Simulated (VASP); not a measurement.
# CaPb (P4/mmm) in VASP: further runs

CaPb is run at these levels: PBEsol; tasks: single point.

Program: VASP 6.6.1. These are calculated values, not measurements. Logs are shortened: lines on timing, memory, paths and dates and some standing lists are left out, and cuts for length are marked.

## Step 1: The cell of the first run

It takes space group P4/mmm (No. 123, tetragonal). Conventional cell: a = 3.729 Å, b = 3.729 Å, c = 4.599 Å, α = 90.00°, β = 90.00°, γ = 90.00°. Within 4.6 Å of Ca (site symmetry 4/mmm) lie 8 Pb at 3.50 Å and 6 Ca at 3.73 to 4.60 Å. Within 4.6 Å of Pb (site symmetry 4/mmm) lie 8 Ca at 3.50 Å and 6 Pb at 3.73 to 4.60 Å.

## Step 2: Single point, PBEsol (31.98 Å³/atom)

Input file INCAR:

```
PREC = Accurate
ENCUT = 520
EDIFF = 1E-6
ISMEAR = 0
SIGMA = 0.15
LREAL = False
LASPH = True
NELM = 60
ALGO = Fast
ISIF = 2
LWAVE = False
LCHARG = False
GGA = PS
NBANDS = 19
```

Input file KPOINTS:

```
regular mesh
0
Gamma
  14 14 12
```

Input file POSCAR:

```
CaPb
1.0
    3.7291171793      0.0000000000      0.0000000000
    0.0000000000      3.7291171793      0.0000000000
    0.0000000000      0.0000000000      4.5994931289
Ca Pb
1 1
Direct
    0.0000000000      0.0000000000      0.0000000000
    0.5000000000      0.5000000000      0.5000000000
```

Potentials or basis: VASP PAW PBE potentials, release 64 (Ca_sv, Pb_d).

Command:

```bash
$ cat potpaw_PBE.64/Ca_sv/POTCAR potpaw_PBE.64/Pb_d/POTCAR > POTCAR
$ mpirun -np 1 vasp_std > vasp.out
```

OUTCAR:

```text
PREC = Accurate
   ENCUT = 520
   EDIFF = 1E-6
   ISMEAR = 0
   LREAL = False
   LASPH = True
   NELM = 60
   ISIF = 2
   GGA = PS

 ion  position               nearest neighbor table
   1  0.000  0.000  0.000-   2 3.50   2 3.50   2 3.50   2 3.50   2 3.50   2 3.50   2 3.50   2 3.50

   2  0.500  0.500  0.500-   1 3.50   1 3.50   1 3.50   1 3.50   1 3.50   1 3.50   1 3.50   1 3.50

  LATTYP: Found a simple tetragonal cell.
 ALAT       =     3.7291171793
 C/A-ratio  =     1.2334000000

  Lattice vectors:

 A1 = (   3.7291171793,   0.0000000000,   0.0000000000)
 A2 = (   0.0000000000,   3.7291171793,   0.0000000000)
 A3 = (   0.0000000000,   0.0000000000,   4.5994931289)

Analysis of symmetry for initial positions (statically):
=====================================================================
 Subroutine PRICEL returns:
 Original cell was already a primitive cell.

 Routine SETGRP: Setting up the symmetry group for a
 simple tetragonal supercell.

 Subroutine GETGRP returns: Found 16 space group operations
 (whereof 16 operations were pure point group operations)
 out of a pool of 16 trial point group operations.

The static configuration has the point symmetry D_4h.

Analysis of symmetry for dynamics (positions and initial velocities):
=====================================================================
 Subroutine PRICEL returns:
 Original cell was already a primitive cell.

 Routine SETGRP: Setting up the symmetry group for a
 simple tetragonal supercell.

 Subroutine GETGRP returns: Found 16 space group operations
 (whereof 16 operations were pure point group operations)
 out of a pool of 16 trial point group operations.

The dynamic configuration has the point symmetry D_4h.

 Subroutine INISYM returns: Found 16 space group operations
 (whereof 16 operations are pure point group operations),
 and found     1 'primitive' translations

----------------------------------------------------------------------------------------

                                     Primitive cell

  volume of cell :      63.9620

  direct lattice vectors                    reciprocal lattice vectors
     3.729117179  0.000000000  0.000000000     0.268159983  0.000000000  0.000000000
     0.000000000  3.729117179  0.000000000     0.000000000  0.268159983  0.000000000
     0.000000000  0.000000000  4.599493129     0.000000000  0.000000000  0.217415261

  length of vectors
     3.729117179  3.729117179  4.599493129     0.268159983  0.268159983  0.217415261

  position of ions in fractional coordinates (direct lattice)
     0.000000000  0.000000000  0.000000000
     0.500000000  0.500000000  0.500000000

  ion indices of the primitive-cell ions
   primitive index   ion index
                 1           1
                 2           2

----------------------------------------------------------------------------------------

 KPOINTS: regular mesh

Automatic generation of k-mesh.
 Grid dimensions read from file:
 generate k-points for:   14   14   12

 Generating k-lattice:

  Cartesian coordinates                     Fractional coordinates (reciprocal lattice)
     0.019154285  0.000000000  0.000000000     0.071428571  0.000000000  0.000000000
     0.000000000  0.019154285  0.000000000     0.000000000  0.071428571  0.000000000
     0.000000000  0.000000000  0.018117938     0.000000000  0.000000000  0.083333333

  Length of vectors
     0.019154285  0.019154285  0.018117938

  Shift w.r.t. Gamma in fractional coordinates (k-lattice)
     0.000000000  0.000000000  0.000000000

 Subroutine IBZKPT returns following result:
 ===========================================

 Found    252 irreducible k-points:

 Following reciprocal coordinates:
            Coordinates               Weight
  0.000000  0.000000  0.000000      1.000000
  0.071429  0.000000  0.000000      4.000000
  0.142857  0.000000  0.000000      4.000000
  0.214286  0.000000  0.000000      4.000000
  0.285714  0.000000  0.000000      4.000000
  0.357143  0.000000  0.000000      4.000000
[... 16 lines left out ...]
  0.285714  0.214286  0.000000      8.000000
  0.357143  0.214286  0.000000      8.000000
 [... further k-points ...]
   k-points           NKPTS =    252   k-points in BZ     NKDIM =    252   number of bands    NBANDS=     19
   number of dos      NEDOS =    301   number of ions     NIONS =      2
   total plane-waves  NPLWV =  28224
   dimension x,y,z NGX =    28 NGY =   28 NGZ =   36
   dimension x,y,z NGXF=    56 NGYF=   56 NGZF=   72
   ions per type =               1   1
   NGX,Y,Z   is equivalent  to a cutoff of  12.48, 12.48, 13.01 a.u.
   NGXF,Y,Z  is equivalent  to a cutoff of  24.97, 24.97, 26.02 a.u.
 SYSTEM =  unknown system
   PREC   = accura    normal or accurate (medium, high low for compatibility)
   ISTART =      0    job   : 0-new  1-cont  2-samecut
   ICHARG =      2    charge: 1-file 2-atom 10-const
   ISPIN  =      1    spin polarized calculation?
   LNONCOLLINEAR =      F non collinear calculations
   LSORBIT =      F    spin-orbit coupling
   LASPH  =      T    aspherical Exc in radial PAW
   ENCUT  =  520.0 eV  38.22 Ry    6.18 a.u.   6.93  6.93  8.55*2*pi/ulx,y,z
   NELM   =     60;   NELMIN=  2; NELMDL= -5     # of ELM steps
   EDIFF  = 0.1E-05   stopping-criterion for ELM
   LREAL  =      F    real-space projection
   EDIFFG = 0.1E-04   stopping-criterion for IOM
   NSW    =      0    number of steps for IOM
   IBRION =     -1    ionic relax: 0-MD 1-quasi-New 2-CG
   NFREE  =      0    steps in history (QN), initial steepest desc. (CG)
   ISIF   =      2    stress and relaxation
   ISYM   =      2    0-nonsym 1-usesym 2-fastsym
   POTIM  = 0.5000    time-step for ionic-motion
   TEBEG  =    0.0;   TEEND  =   0.0 temperature during run
   PSTRESS=    0.0 pullay stress
   NELECT =      24.0000    total number of electrons
   NUPDOWN=      -1.0000    fix difference up-down
   EMIN   =  10.00;   EMAX   =-10.00  energy-range for DOS
   EFERMI =   0.00;   METHOD = LEGACY
   ISMEAR =     0;   SIGMA  =   0.15  broadening in eV -4-tet -1-fermi 0-gaus
   EFERMI_NEDOS =   21; number of points for ismear=-14 and -15
   IALGO  =     68    algorithm
   IMIX   =      4    mixing-type and parameters
     AMIX     =   0.40;   BMIX     =  1.00
     AMIX_MAG =   1.60;   BMIX_MAG =  1.00
  volume/ion in A,a.u.               =      31.98       215.82
  Fermi-wavevector in a.u.,A,eV,Ry     =   1.180786  2.231362 18.970002  1.394256
  Thomas-Fermi vector in A             =   2.317072
   LORBIT       =      0    0 simple, 1 ext, 2 COOP (PROOUT), +10 PAW based schemes
   GGA     = PS    functional components
   LHFCALC =     F    Hartree Fock is set to
   AEXX    =    0.0000 exact exchange contribution
   IVDW    =     0    specifies the selected vdW correction
   LEPSILON=     F    determine dielectric tensor
   LRPA    =     F    only Hartree local field effects (RPA)
 non-spin polarized calculation
 RMM-DIIS sequential band-by-band and
 Gauss-broadening in eV      SIGMA  =   0.15
  energy-cutoff  :      520.00
  volume of cell :       63.96
 maximum number of plane-waves:      1741
 NGX is ok and might be reduce to    28
   NGX = 13   NGY = 13   NGZ = 17

 number of electron      24.0000005 magnetization

 Free energy of the ion-electron system (eV)
  ---------------------------------------------------
  ext. energy  EPLUGINS =         0.00000000
  ---------------------------------------------------
  free energy    TOTEN  =        -7.20079429 eV

  energy without entropy =       -7.18875719  energy(sigma->0) =       -7.19477574

 E-fermi :   4.5957     XC(G=0):  -9.3759

 val. band max:        4.5903935376   @ k =   0.2857   0.2143   0.0000
 cond. band min:       4.6063991708   @ k =   0.3571   0.1429   0.0000
 fundamental gap:      0.0160056332
 Fermi energy:         4.5957010764

 k-point     1 :       0.0000    0.0000    0.0000
  band No.  band energies     occupation
      1     -36.8118      2.00000
      2     -17.8707      2.00000
      3     -17.8511      2.00000
      4     -17.8511      2.00000
      5     -11.8847      2.00000
      6     -11.7673      2.00000
[... 11 lines left out ...]
     18       8.3031      0.00000
     19       8.8124      0.00000

 k-point     2 :       0.0714    0.0000    0.0000
  band No.  band energies     occupation
      1     -36.8113      2.00000
      2     -17.8702      2.00000
      3     -17.8577      2.00000
      4     -17.8506      2.00000
      5     -11.8793      2.00000
      6     -11.7648      2.00000
[... 11 lines left out ...]
     18       8.5700      0.00000
     19       8.8812      0.00000

 k-point     3 :       0.1429    0.0000    0.0000
  band No.  band energies     occupation
      1     -36.8101      2.00000
      2     -17.8760      2.00000
      3     -17.8685      2.00000
      4     -17.8492      2.00000
      5     -11.8653      2.00000
      6     -11.7568      2.00000
[... 11 lines left out ...]
     18       9.0800      0.00000
     19       9.2205      0.00000

 k-point     4 :       0.2143    0.0000    0.0000
  band No.  band energies     occupation
      1     -36.8083      2.00000
      2     -17.9023      2.00000
      3     -17.8662      2.00000
      4     -17.8471      2.00000
      5     -11.8480      2.00000
      6     -11.7591      2.00000
[... 11 lines left out ...]
     18       9.3922      0.00000
     19       9.6022      0.00000

 k-point     5 :       0.2857    0.0000    0.0000
  band No.  band energies     occupation
      1     -36.8062      2.00000
      2     -17.9313      2.00000
      3     -17.8636      2.00000
      4     -17.8448      2.00000
      5     -11.8331      2.00000
      6     -11.7687      2.00000
[... 11 lines left out ...]
     18       9.7726      0.00000
     19       9.7950      0.00000

 k-point     6 :       0.3571    0.0000    0.0000
  band No.  band energies     occupation
      1     -36.8044      2.00000
      2     -17.9573      2.00000
      3     -17.8613      2.00000
      4     -17.8427      2.00000
      5     -11.8231      2.00000
      6     -11.7774      2.00000
[... 11 lines left out ...]
     18       9.7607      0.00000
     19      10.2487      0.00000

 k-point     7 :       0.4286    0.0000    0.0000
  band No.  band energies     occupation
      1     -36.8031      2.00000
      2     -17.9752      2.00000
      3     -17.8597      2.00000
      4     -17.8412      2.00000
      5     -11.8176      2.00000
      6     -11.7833      2.00000
[... 11 lines left out ...]
     18       9.7570      0.00000
     19      10.6878      0.00000

 k-point     8 :       0.5000    0.0000    0.0000
  band No.  band energies     occupation
      1     -36.8027      2.00000
      2     -17.9815      2.00000
      3     -17.8591      2.00000
      4     -17.8407      2.00000
      5     -11.8159      2.00000
      6     -11.7855      2.00000
[... 256 lines left out ...]
 k-point    20 :       0.4286    0.1429    0.0000
  band No.  band energies     occupation
      1     -36.8015      2.00000
      2     -17.9715      2.00000
      3     -17.8644      2.00000
      4     -17.8567      2.00000
      5     -11.7955      2.00000
      6     -11.7887      2.00000
[... 11 lines left out ...]
     18       9.9391      0.00000
     19      10.3375      0.00000

 k-point    21 :       0.5000    0.1429    0.0000
  band No.  band energies     occupation
      1     -36.8010      2.00000
      2     -17.9778      2.00000
      3     -17.8638      2.00000
      4     -17.8561      2.00000
      5     -11.7978      2.00000
      6     -11.7870      2.00000
[... 11 lines left out ...]
     18      10.1849      0.00000
     19      10.2164      0.00000

 k-point    22 :       0.2143    0.2143    0.0000
  band No.  band energies     occupation
      1     -36.8048      2.00000
      2     -17.8992      2.00000
      3     -17.8944      2.00000
      4     -17.8611      2.00000
      5     -11.7974      2.00000
      6     -11.7794      2.00000
[... 11 lines left out ...]
     18       9.2996      0.00000
     19      10.7671      0.00000

 k-point    23 :       0.2857    0.2143    0.0000
  band No.  band energies     occupation
      1     -36.8028      2.00000
      2     -17.9252      2.00000
      3     -17.8935      2.00000
      4     -17.8581      2.00000
      5     -11.7909      2.00000
      6     -11.7756      2.00000
[... 11 lines left out ...]
     18       9.4903      0.00000
     19      10.7140      0.00000

 k-point    24 :       0.3571    0.2143    0.0000
  band No.  band energies     occupation
      1     -36.8010      2.00000
      2     -17.9503      2.00000
      3     -17.8908      2.00000
      4     -17.8554      2.00000
      5     -11.8011      2.00000
      6     -11.7682      2.00000
[... 11 lines left out ...]
     18       9.6209      0.00000
     19      10.4687      0.00000

 [... further k-points ...]

------------------------ aborting loop because EDIFF is reached ----------------------------------------

  FORCE on cell =-STRESS in cart. coord.  units (eV):
  Direction    XX          YY          ZZ          XY          YZ          ZX
  --------------------------------------------------------------------------------------
  -------------------------------------------------------------------------------------
  Total       -1.3424649     -1.3424649     -1.2023345      0.0000000     -0.0000000     -0.0000000
  in kB      -33.6272594    -33.6272594    -30.1171496      0.0000000     -0.0000000     -0.0000000
  external PRESSURE =     -32.4572228 kB  Pullay stress =       0.0000000 kB

 VOLUME and BASIS-vectors are now :
 -----------------------------------------------------------------------------
  energy-cutoff  :      520.00
  volume of cell :       63.96
      direct lattice vectors                 reciprocal lattice vectors
     3.729117179  0.000000000  0.000000000     0.268159983  0.000000000  0.000000000
     0.000000000  3.729117179  0.000000000     0.000000000  0.268159983  0.000000000
     0.000000000  0.000000000  4.599493129     0.000000000  0.000000000  0.217415261

 POSITION                                       TOTAL-FORCE (eV/Angst)
 -----------------------------------------------------------------------------------
      0.00000      0.00000      0.00000         0.000000      0.000000      0.000000
      1.86456      1.86456      2.29975         0.000000      0.000000      0.000000
 -----------------------------------------------------------------------------------
    total drift:                                0.000000      0.000000      0.000000

  FREE ENERGIE OF THE ION-ELECTRON SYSTEM (eV)
  ---------------------------------------------------
  free  energy   TOTEN  =        -7.2007942863 eV

  energy  without entropy=       -7.1887571891  energy(sigma->0) =       -7.19477574
```

Run time: 2.5 min. Hardware: 1 thread of Intel Xeon 6975P-C (Granite Rapids), shared host; peak memory 0.41 GiB.

What came out:

```
Free energy            : -7.2008 eV
Pressure               : -3.2 GPa
Band gap on the k mesh : zero (bands 12 and 13 overlap by 2.95 eV)
```

Stress tensor (GPa, compression positive):
```
-3.36  0.00  0.00
 0.00 -3.36  0.00
 0.00  0.00 -3.01
```

Caveat: the cell stands under tension; the PAW data sets were made with another functional, which shifts forces and pressure a little; spin-orbit coupling is left out, which moves the levels of the heavy elements.

## Step 3: Single point, PBEsol (31.98 Å³/atom)

Input file INCAR:

```
SYSTEM = CaPb
ALGO = Fast
EDIFF = 1E-6
ENCUT = 520
GGA = PS
ISIF = 2
ISMEAR = 0
LASPH = .True.
LCHARG = .False.
LREAL = .False.
LWAVE = .False.
NBANDS = 19
NELM = 80
PREC = Accurate
SIGMA = 0.15
```

Input file KPOINTS:

```
k-points
0
Gamma
  14 14 12
  0 0 0
```

Input file POSCAR:

```
CaPb
1.0
    3.5985373402      0.0000000000      0.0000000000
    0.0000000000      3.5985373402      0.0000000000
    0.0000000000      0.0000000000      4.9393523531
Ca Pb
1 1
Direct
    0.0000000000      0.0000000000      0.0000000000
    0.5000000000      0.5000000000      0.5000000000
```

Potentials or basis: VASP PAW PBE potentials, release 64 (Ca_sv, Pb_d).

Command:

```bash
$ cat potpaw_PBE.64/Ca_sv/POTCAR potpaw_PBE.64/Pb_d/POTCAR > POTCAR
$ mpirun -np 1 vasp_std > vasp.out
```

Run time: 2.9 min. Hardware: 1 thread of Intel Xeon 6975P-C (Granite Rapids), shared host; peak memory 0.42 GiB.

Results (log left out):

```yaml
Free_energy: -7.1635 eV
Pressure: -3.4 GPa
Band_gap_on_the_k_mesh: zero (bands 12 and 13 overlap by 2.69 eV)
```

Stress tensor (GPa, compression positive):
```
-2.28  0.00  0.00
 0.00 -2.28  0.00
 0.00  0.00 -5.76
```

Levels at points of the mesh, in eV from the Fermi level:
| k point | band 8 | band 9 | band 10 | band 11 | band 12 | band 13 | band 14 | band 15 | band 16 | band 17 |
| --- | --- | --- | --- | --- | --- | --- | --- | --- | --- | --- |
| (0.00, 0.00, 0.00) | -16.39 | -16.39 | -9.69 | -1.02 | -0.47 | 1.16 | 3.36 | 3.45 | 3.45 | 3.62 |
| (0.50, 0.00, 0.00) | -16.38 | -16.33 | -8.06 | -3.58 | -0.76 | 1.30 | 2.51 | 2.80 | 3.77 | 4.79 |
| (0.50, 0.50, 0.00) | -16.33 | -16.29 | -6.77 | -1.56 | -1.56 | 1.29 | 1.48 | 1.93 | 1.93 | 2.21 |
| (0.00, 0.00, 0.50) | -16.38 | -16.38 | -9.28 | -4.05 | 1.21 | 2.19 | 2.19 | 2.33 | 4.25 | 6.15 |
| (0.50, 0.00, 0.50) | -16.38 | -16.32 | -7.99 | -2.73 | -1.70 | 0.06 | 3.07 | 3.10 | 3.12 | 3.65 |
| (0.50, 0.50, 0.50) | -16.32 | -16.29 | -6.47 | -1.85 | -1.85 | -1.40 | 3.14 | 3.14 | 3.21 | 3.30 |

Caveat: the cell stands under tension; the PAW data sets were made with another functional, which shifts forces and pressure a little; spin-orbit coupling is left out, which moves the levels of the heavy elements.

## Step 4: Single point, PBEsol (31.98 Å³/atom)

Input file INCAR:

```
SYSTEM = CaPb
ALGO = Fast ; EDIFF = 1E-6
ENCUT = 520 ; GGA = PS
ISIF = 2 ; ISMEAR = 0
LASPH = .True. ; LCHARG = .False.
LREAL = .False. ; LWAVE = .False.
NBANDS = 19 ; NELM = 100
PREC = Accurate ; SIGMA = 0.15
```

KPOINTS is that of step 3.

Input file POSCAR:

```
CaPb
1.0
    3.6632644639      0.0000000000      0.0000000000
    0.0000000000      3.6632644639      0.0000000000
    0.0000000000      0.0000000000      4.7663451592
Ca Pb
1 1
Direct
    0.0000000000      0.0000000000      0.0000000000
    0.5000000000      0.5000000000      0.5000000000
```

Command:

```bash
$ cat potpaw_PBE.64/Ca_sv/POTCAR potpaw_PBE.64/Pb_d/POTCAR > POTCAR
$ mpirun -np 1 vasp_std > vasp.out
```

Wall time 2.6 min (1 thread of Intel Xeon 6975P-C (Granite Rapids), shared host); peak memory 0.41 GiB.

Results (log left out):

* Free energy: -7.1962 eV
* Pressure: -3.4 GPa
* Band gap on the k mesh: zero (bands 12 and 13 overlap by 2.82 eV)

Stress tensor (GPa, compression positive):
```
-3.00  0.00  0.00
 0.00 -3.00  0.00
 0.00  0.00 -4.22
```

Levels at points of the mesh, in eV from the Fermi level:
```csv
k point,band 10,band 11,band 12,band 13,band 14,band 15
"(0.00, 0.00, 0.00)",-9.57,-0.60,-0.05,1.26,3.18,3.18
"(0.50, 0.00, 0.00)",-8.05,-3.53,-0.48,1.47,2.38,3.20
"(0.50, 0.50, 0.00)",-6.90,-1.58,-1.58,1.22,1.87,2.13
"(0.00, 0.00, 0.50)",-9.08,-3.91,1.34,2.02,2.02,2.75
"(0.50, 0.00, 0.50)",-7.94,-2.57,-1.68,0.19,3.12,3.36
"(0.50, 0.50, 0.50)",-6.54,-1.83,-1.83,-1.40,3.14,3.14
```

Caveat: the cell stands under tension; the PAW data sets were made with another functional, which shifts forces and pressure a little; spin-orbit coupling is left out, which moves the levels of the heavy elements.

(Continued in part 2 of 2.)
